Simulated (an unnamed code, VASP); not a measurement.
# WS2 in two plane-wave programs, part 2 of 2

One calculation is typed for both programs; each brings its own data sets. How far apart do they land? The cell is taken from a series of runs on this material, whose earlier steps may have relaxed, scaled, displaced or heated it; both programs get it as it stands.

VASP 6.6.1 and the unnamed code.

So far: The structure; the unnamed code: relaxation of cell and atoms, r2SCAN with rVV10.

## 3. VASP: relaxation of cell and atoms, r2SCAN with rVV10

Level of this step: r2SCAN with rVV10, no spin polarisation; plane waves and PAW (W, S) (VASP).

The same cell, functional and mesh now go to VASP, with its own data sets.

Lines of VASP's logs that name or quote its potential files are left out.

The input, INCAR:

```
SYSTEM = WS2
PREC = Accurate
ENCUT = 660
EDIFF = 1E-07
NELM = 120
ISMEAR = 0
SIGMA = 0.01
LREAL = .FALSE.
ALGO = Normal
METAGGA = R2SCAN
LUSE_VDW = .TRUE.
IVDW_NL = 2
BPARAM = 11.95
CPARAM = 0.0093
LASPH = .TRUE.
NBANDS = 24
LORBIT = 11
LWAVE = .FALSE.
LCHARG = .FALSE.
ISIF = 3
IBRION = 2
NSW = 80
EDIFFG = -0.005
GGA_COMPAT = .FALSE.
NELMIN = 4
EFERMI = MIDGAP
LMIXTAU = .TRUE.
KPAR = 2
```

The input, POSCAR:

```
WS2
1.0
    3.1460680000      0.0000000000      0.0000000000
   -1.5730340000      2.7245750000      0.0000000000
    0.0000000000      0.0000000000     12.6962720000
W S
2 4
Direct
    0.3333332722      0.6666665443      0.2500000000
    0.6666667278      0.3333334557      0.7500000000
    0.3333332722      0.6666665443      0.6265456506
    0.6666667278      0.3333334557      0.1265456506
    0.3333332722      0.6666665443      0.8734543494
    0.6666667278      0.3333334557      0.3734543494
```

The input, KPOINTS:

```
Automatic mesh
0
Gamma
9 9 2
0 0 0
```

PAW data sets: W and S (PBE family, release 64).

Started as:

```sh
mpirun -np 2 vasp_std
```

Numbers of over 12 decimals in the logs are rounded to 6 here.

Log:

```text
[banner, memory and clock lines left out]
running    2 mpi-ranks, on    1 nodes
 distrk:  each k-point on    1 cores,    2 groups
 distr:  one band on    1 cores,    1 groups

 POSCAR found type information on POSCAR W S
 POSCAR found :  2 types and       6 ions
|                                                                             |
|               ----> ADVICE to this user running VASP <----                  |
|                                                                             |
|     You have switched on vdW-DFT.                                           |
|     This routine was written and supplied by Jiri Klimes. We recommend      |
|     that you carefully read and cite the following publications:            |
|       J. Klimes, D.R. Bowler, A. Michelides                                 |
|          J. Phys.: Cond Matt. 22 022201 (2010)                              |
|       J. Klimes, D.R. Bowler, A. Michelides                                 |
|          Phys. Rev. B. 83, 195131 (2011)                                    |
|     and references therein.                                                 |
|                                                                             |

|                                                                             |
|               ----> ADVICE to this user running VASP <----                  |
|                                                                             |
|     You enforced a specific xc type in the INCAR file but a different       |
|     [... a line on the potential file left out ...]
|     I HOPE YOU KNOW WHAT YOU ARE DOING!                                     |
|                                                                             |

 LDA part: xc-table for (None), standard interpolation
 POSCAR, INCAR and KPOINTS ok, starting setup
 FFT: planning ... GRIDC
 FFT: planning ... GRID_SOFT
 FFT: planning ... GRID
 WAVECAR not read
 entering main loop
       N       E                     dE             d eps       ncg     rms          rms(c)
Total rVV10 correction in eV:      0.6722495    47.2063438
Total rVV10 correction in eV:      0.6722495    47.2063438
DAV:   1     0.138349654377E+03    0.13835E+03   -0.19086E+04  1152   0.166E+03
DAV:   2    -0.126740069894E+03   -0.26509E+03   -0.25664E+03  1584   0.325E+02
DAV:   3    -0.145926171245E+03   -0.19186E+02   -0.19030E+02  1568   0.805E+01
DAV:   4    -0.146350008161E+03   -0.42384E+00   -0.42263E+00  1584   0.135E+01
DAV:   5    -0.146359715816E+03   -0.97077E-02   -0.97010E-02  1552   0.191E+00    0.377E+01
Total rVV10 correction in eV:      0.6790473    47.2063437
Total rVV10 correction in eV:      0.6790473    47.2063437
DAV:   6    -0.144876220398E+03    0.14835E+01   -0.11045E+01  1624   0.174E+01    0.203E+01
Total rVV10 correction in eV:      0.6685711    47.2063437
Total rVV10 correction in eV:      0.6685711    47.2063437
DAV:   7    -0.140527950606E+03    0.43483E+01   -0.44073E+00  1576   0.134E+01    0.102E+01
Total rVV10 correction in eV:      0.6734715    47.2063437
Total rVV10 correction in eV:      0.6734715    47.2063437
DAV:   8    -0.140399633964E+03    0.12832E+00   -0.75082E-01  1592   0.611E+00    0.621E-01
Total rVV10 correction in eV:      0.6773154    47.2063437
Total rVV10 correction in eV:      0.6773154    47.2063437
DAV:   9    -0.139748353622E+03    0.65128E+00   -0.17911E-01  1488   0.296E+00    0.589E-01
Total rVV10 correction in eV:      0.6799915    47.2063437
Total rVV10 correction in eV:      0.6799915    47.2063437
DAV:  10    -0.139303090502E+03    0.44526E+00   -0.19387E-01  1240   0.355E+00    0.452E-01
Total rVV10 correction in eV:      0.6824178    47.2063437
Total rVV10 correction in eV:      0.6824178    47.2063437
DAV:  11    -0.139368668647E+03   -0.65578E-01   -0.30039E-02  1360   0.182E+00    0.512E-01
Total rVV10 correction in eV:      0.6886278    47.2063437
Total rVV10 correction in eV:      0.6886278    47.2063437
DAV:  12    -0.139634147163E+03   -0.26548E+00   -0.14058E-01  1208   0.299E+00    0.185E-01
Total rVV10 correction in eV:      0.6900471    47.2063437
Total rVV10 correction in eV:      0.6900471    47.2063437
DAV:  13    -0.139633278628E+03    0.86854E-03   -0.29614E-03  1656   0.386E-01    0.124E-01
Total rVV10 correction in eV:      0.6926760    47.2063437
Total rVV10 correction in eV:      0.6926760    47.2063437
DAV:  14    -0.139629579678E+03    0.36990E-02   -0.49511E-03  1296   0.643E-01    0.186E-01
Total rVV10 correction in eV:      0.6926671    47.2063437
Total rVV10 correction in eV:      0.6926671    47.2063437
DAV:  15    -0.139634067834E+03   -0.44882E-02   -0.20854E-03  1344   0.404E-01    0.892E-02
[...]
Total rVV10 correction in eV:      0.6858127    47.2063438
Total rVV10 correction in eV:      0.6858127    47.2063438
DAV:   4    -0.139646685777E+03    0.29800E-04   -0.25264E-04  1208   0.781E-02    0.338E-02
Total rVV10 correction in eV:      0.6857928    47.2063438
Total rVV10 correction in eV:      0.6857928    47.2063438
DAV:   5    -0.139646746066E+03   -0.60289E-04   -0.52147E-05  1288   0.661E-02    0.160E-02
Total rVV10 correction in eV:      0.6857604    47.2063438
Total rVV10 correction in eV:      0.6857604    47.2063438
DAV:   6    -0.139646756044E+03   -0.99779E-05   -0.22490E-05  1336   0.371E-02    0.730E-03
Total rVV10 correction in eV:      0.6856951    47.2063438
Total rVV10 correction in eV:      0.6856951    47.2063438
DAV:   7    -0.139646757969E+03   -0.19255E-05   -0.70594E-06  1320   0.173E-02    0.355E-03
Total rVV10 correction in eV:      0.6856941    47.2063438
Total rVV10 correction in eV:      0.6856941    47.2063438
DAV:   8    -0.139646760506E+03   -0.25361E-05   -0.88087E-07  1392   0.700E-03    0.239E-03
Total rVV10 correction in eV:      0.6856951    47.2063438
Total rVV10 correction in eV:      0.6856951    47.2063438
DAV:   9    -0.139646759155E+03    0.13502E-05   -0.39788E-07  1144   0.629E-03    0.704E-04
Total rVV10 correction in eV:      0.6856964    47.2063438
Total rVV10 correction in eV:      0.6856964    47.2063438
DAV:  10    -0.139646759966E+03   -0.81057E-06   -0.46357E-08   624   0.211E-03    0.306E-04
Total rVV10 correction in eV:      0.6856966    47.2063438
Total rVV10 correction in eV:      0.6856966    47.2063438
DAV:  11    -0.139646759678E+03    0.28830E-06   -0.97493E-09   616   0.817E-04    0.251E-04
Total rVV10 correction in eV:      0.6856971    47.2063438
Total rVV10 correction in eV:      0.6856971    47.2063438
DAV:  12    -0.139646759721E+03   -0.43319E-07   -0.23120E-09   600   0.461E-04
Total rVV10 correction in eV:      0.6856975    47.2063438
Total rVV10 correction in eV:      0.6856975    47.2063438
Total rVV10 correction in eV:      0.6856973    47.2063438
Total rVV10 correction in eV:      0.6856973    47.2063438
  11 F= -.13964676E+03 E0= -.13964676E+03  d E =-.390405E-03
[...]
12 F= -.13964682E+03 E0= -.13964682E+03  d E =-.449385E-03
[...]
13 F= -.13964687E+03 E0= -.13964687E+03  d E =-.520278E-04
 trial-energy change:   -0.000052  1 .order   -0.000054   -0.000062   -0.000045
 step:   0.6489(harm=  0.6489)  dis= 0.00140  next Energy=  -139.646932 (dE=-0.114E-03)
 bond charge predicted
       N       E                     dE             d eps       ncg     rms          rms(c)
Total rVV10 correction in eV:      0.6864820    47.2063438
Total rVV10 correction in eV:      0.6864820    47.2063438
DAV:   1    -0.139646945795E+03   -0.75056E-04   -0.59045E-03  1256   0.410E-01    0.407E-02
Total rVV10 correction in eV:      0.6862802    47.2063438
Total rVV10 correction in eV:      0.6862802    47.2063438
DAV:   2    -0.139646920260E+03    0.25536E-04   -0.36960E-04  1480   0.111E-01    0.196E-02
Total rVV10 correction in eV:      0.6862345    47.2063438
Total rVV10 correction in eV:      0.6862345    47.2063438
DAV:   3    -0.139646921166E+03   -0.90668E-06   -0.36414E-05  1464   0.479E-02    0.266E-02
Total rVV10 correction in eV:      0.6862236    47.2063438
Total rVV10 correction in eV:      0.6862236    47.2063438
DAV:   4    -0.139646922612E+03   -0.14457E-05   -0.21020E-06  1384   0.105E-02    0.185E-02
Total rVV10 correction in eV:      0.6862023    47.2063438
Total rVV10 correction in eV:      0.6862023    47.2063438
DAV:   5    -0.139646922787E+03   -0.17504E-06   -0.32147E-06  1240   0.111E-02    0.109E-02
Total rVV10 correction in eV:      0.6862052    47.2063438
Total rVV10 correction in eV:      0.6862052    47.2063438
DAV:   6    -0.139646924920E+03   -0.21327E-05   -0.16003E-06  1456   0.800E-03    0.262E-03
Total rVV10 correction in eV:      0.6862102    47.2063438
Total rVV10 correction in eV:      0.6862102    47.2063438
DAV:   7    -0.139646924171E+03    0.74838E-06   -0.26129E-07   960   0.475E-03    0.228E-03
Total rVV10 correction in eV:      0.6862134    47.2063438
Total rVV10 correction in eV:      0.6862134    47.2063438
DAV:   8    -0.139646925280E+03   -0.11087E-05   -0.16433E-07   728   0.348E-03    0.777E-04
Total rVV10 correction in eV:      0.6862129    47.2063438
Total rVV10 correction in eV:      0.6862129    47.2063438
DAV:   9    -0.139646924506E+03    0.77364E-06   -0.64468E-08   648   0.244E-03    0.526E-04
Total rVV10 correction in eV:      0.6862141    47.2063438
Total rVV10 correction in eV:      0.6862141    47.2063438
DAV:  10    -0.139646924625E+03   -0.11859E-06   -0.37603E-09   608   0.527E-04    0.227E-04
Total rVV10 correction in eV:      0.6862145    47.2063438
Total rVV10 correction in eV:      0.6862145    47.2063438
DAV:  11    -0.139646924526E+03    0.99137E-07   -0.19226E-09   624   0.412E-04
Total rVV10 correction in eV:      0.6862144    47.2063438
Total rVV10 correction in eV:      0.6862144    47.2063438
Total rVV10 correction in eV:      0.6862144    47.2063438
Total rVV10 correction in eV:      0.6862144    47.2063438
  14 F= -.13964692E+03 E0= -.13964692E+03  d E =-.105825E-03
 curvature:  -0.50 expect dE=-0.406E-05 dE for cont linesearch -0.262E-06
 trial: gam= 0.07408 g(F)=  0.325E-05 g(S)=  0.484E-05 ort =-0.168E-04 (trialstep = 0.271E+00)
 search vector abs. value=  0.857E-05
 reached required accuracy - stopping structural energy minimisation
```

From OUTCAR (step 3):

```text
ion  position               nearest neighbor table
   1  0.333  0.667  0.250-   4 2.40   6 2.40   4 2.40   6 2.40   4 2.40   6 2.40
   2  0.667  0.333  0.750-   3 2.40   5 2.40   3 2.40   5 2.40   3 2.40   5 2.40
   3  0.333  0.667  0.627-   2 2.40   2 2.40   2 2.40
   4  0.667  0.333  0.127-   1 2.40   1 2.40   1 2.40
   5  0.333  0.667  0.873-   2 2.40   2 2.40   2 2.40
   6  0.667  0.333  0.373-   1 2.40   1 2.40   1 2.40

  LATTYP: Found a hexagonal cell.
 ALAT       =     3.1460680000
 C/A-ratio  =     4.0355999934

 Subroutine GETGRP returns: Found 24 space group operations
 (whereof 12 operations were pure point group operations)

The static configuration has the point symmetry D_3d.
 The point group associated with its full space group is D_6h.

 Found     24 irreducible k-points:

   k-points           NKPTS =     24   k-points in BZ     NKDIM =     24   number of bands    NBANDS=     24

   dimension x,y,z NGX =    28 NGY =   28 NGZ =  108
   dimension x,y,z NGXF=    56 NGYF=   56 NGZF=  216

   ENCUT  =  660.0 eV  48.51 Ry    6.96 a.u.   6.59  6.59 26.60*2*pi/ulx,y,z

   NELECT =      36.0000    total number of electrons

 k-points in reciprocal lattice and weights: Automatic mesh
   0.00000000  0.00000000  0.00000000       0.006
   0.11111111 -0.00000000  0.00000000       0.037
   0.22222222  0.00000000  0.00000000       0.037
   0.33333333 -0.00000000  0.00000000       0.037
   0.44444444  0.00000000  0.00000000       0.037
   0.11111111  0.11111111  0.00000000       0.037
   0.22222222  0.11111111  0.00000000       0.074
   0.33333333  0.11111111  0.00000000       0.074
   0.44444444  0.11111111  0.00000000       0.037
[...]
0.33333333  0.22222222  0.50000000       0.074
   0.33333333  0.33333333  0.50000000       0.012

 average (electrostatic) potential at core
       1 -45.9295       2 -45.9295       3 -89.0300       4 -89.0301       5 -89.0300
       6 -89.0301

 E-fermi :   6.6166

 k-point     1 :       0.0000    0.0000    0.0000
  band No.  band energies     occupation
    ...
     14       3.6280      2.00000
     15       3.6280      2.00000
     16       4.3149      2.00000
     17       4.8294      2.00000
     18       5.9907      2.00000
     19       8.4462      0.00000
     20       8.4463      0.00000
     21       8.4572      0.00000
     22       8.4572      0.00000
     23       8.5199      0.00000
    ...

 k-point     2 :       0.1111   -0.0000    0.0000
  band No.  band energies     occupation
    ...
     14       3.3136      2.00000
     15       3.6474      2.00000
     16       4.5258      2.00000
     17       4.8252      2.00000
     18       5.6021      2.00000
     19       8.1139      0.00000
     20       8.3179      0.00000
     21       8.3206      0.00000
     22       8.4138      0.00000
     23       8.4351      0.00000
    ...

 k-point     3 :       0.2222    0.0000    0.0000
  band No.  band energies     occupation
    ...
     14       3.0673      2.00000
     15       3.3866      2.00000
     16       4.1603      2.00000
     17       4.5408      2.00000
     18       4.6737      2.00000
     19       7.5141      0.00000
     20       8.0104      0.00000
     21       8.2127      0.00000
     22       8.3823      0.00000
     23       8.4860      0.00000
    ...

  Total       -0.0155915     -0.0155915     -0.0107308     -0.0000000      0.0000000      0.0000000
  in kB       -0.2302863     -0.2302864     -0.1584943     -0.0000000      0.0000000      0.0000000
  external PRESSURE =      -0.2063557 kB  Pullay stress =       0.0000000 kB

  energy-cutoff  :      660.00
  volume of cell :      108.48
      direct lattice vectors                 reciprocal lattice vectors
     3.167381748 -0.000000000  0.000000000     0.315718180  0.182279963  0.000000000
    -1.583690874  2.743033251 -0.000000000     0.000000000  0.364559926  0.000000000
     0.000000000 -0.000000000 12.485285760    -0.000000000 -0.000000000  0.080094282

 POSITION                                       TOTAL-FORCE (eV/Angst)
 -----------------------------------------------------------------------------------
      0.00000      1.82869      3.12132        -0.000000      0.000000      0.000000
      1.58369      0.91434      9.36396         0.000000     -0.000000      0.000000
      0.00000      1.82869      7.80163         0.000000     -0.000000      0.004106
      1.58369      0.91434      1.55899         0.000000      0.000000      0.004106
      0.00000      1.82869     10.92630        -0.000000     -0.000000     -0.004106
      1.58369      0.91434      4.68365         0.000000      0.000000     -0.004106
 -----------------------------------------------------------------------------------
    total drift:                                0.000014     -0.000124     -0.000003

  FREE ENERGIE OF THE ION-ELECTRON SYSTEM (eV)
  ---------------------------------------------------
  free  energy   TOTEN  =      -139.6469245259 eV

  energy  without entropy=     -139.6469245259  energy(sigma->0) =     -139.64692453

 reached required accuracy - stopping structural energy minimisation

 total charge
# of ion       s       p       d       tot
------------------------------------------
    1        0.546   0.722   4.260   5.529
    2        0.546   0.722   4.260   5.529
    3        1.351   2.382   0.000   3.733
    4        1.351   2.382   0.000   3.733
    5        1.351   2.382   0.000   3.733
    6        1.351   2.382   0.000   3.733
--------------------------------------------------
tot          6.496  10.972   8.520  25.988

[... 3 further parts left out ...]
```

## 4. Comparison

Known differences besides the potentials themselves: VASP keeps PBE cores, the unnamed code makes them for the functional; fixed occupations in the unnamed code, narrow Gaussian smearing in VASP; the data sets hold 52 valence electrons in the unnamed code (on its default PAW (the set named soft_2) files) and 36 in VASP; the cutoff is 500 eV in the unnamed code and 660 eV in VASP; the unnamed code adds a Pulay correction to the stress that steers its cell, VASP none. Total energies have different zeros and are not compared.

Both answers:

```
                                         quantity  unnamed   VASP  difference
                                      volume (Å³)  108.72  108.48     +0.23 %
edge a after relaxation, in the typed setting (Å)   3.170   3.167     +0.08 %
edge c after relaxation, in the typed setting (Å)  12.493  12.485     +0.07 %
```

## 5. Summary of results

```json
{
 "difference in volume (relaxation of cell and atoms, r2SCAN with rVV10)": "0.23 %"
}
```

**Reading.** The difference in volume is 0.23 % (relaxation of cell and atoms, r2SCAN with rVV10), within the 1.2 % picked in this series as the mark of a large difference, as far as the stopping tolerances let one tell. The data sets hold unlike numbers of valence electrons (52 in the unnamed code and 36 in VASP), so part of the differences may come from the potentials. How closely two codes agree says nothing of how well the functional describes the real material.

[Lines on the potential files, build, host, timing and source positions are cut from VASP's logs without a mark.]

[Logs are printed without paths, hosts, clocks, repeated set-up lines and the standing remarks that a program may print on its own settings, such as how far it seeks lower states.]

[Hosts, paths, dates, database ids (printed as entryN), source tags and the programs' standing remarks are cut or masked in the printed files.]

[VASP runs that did not converge can be left out without a line of their own.]
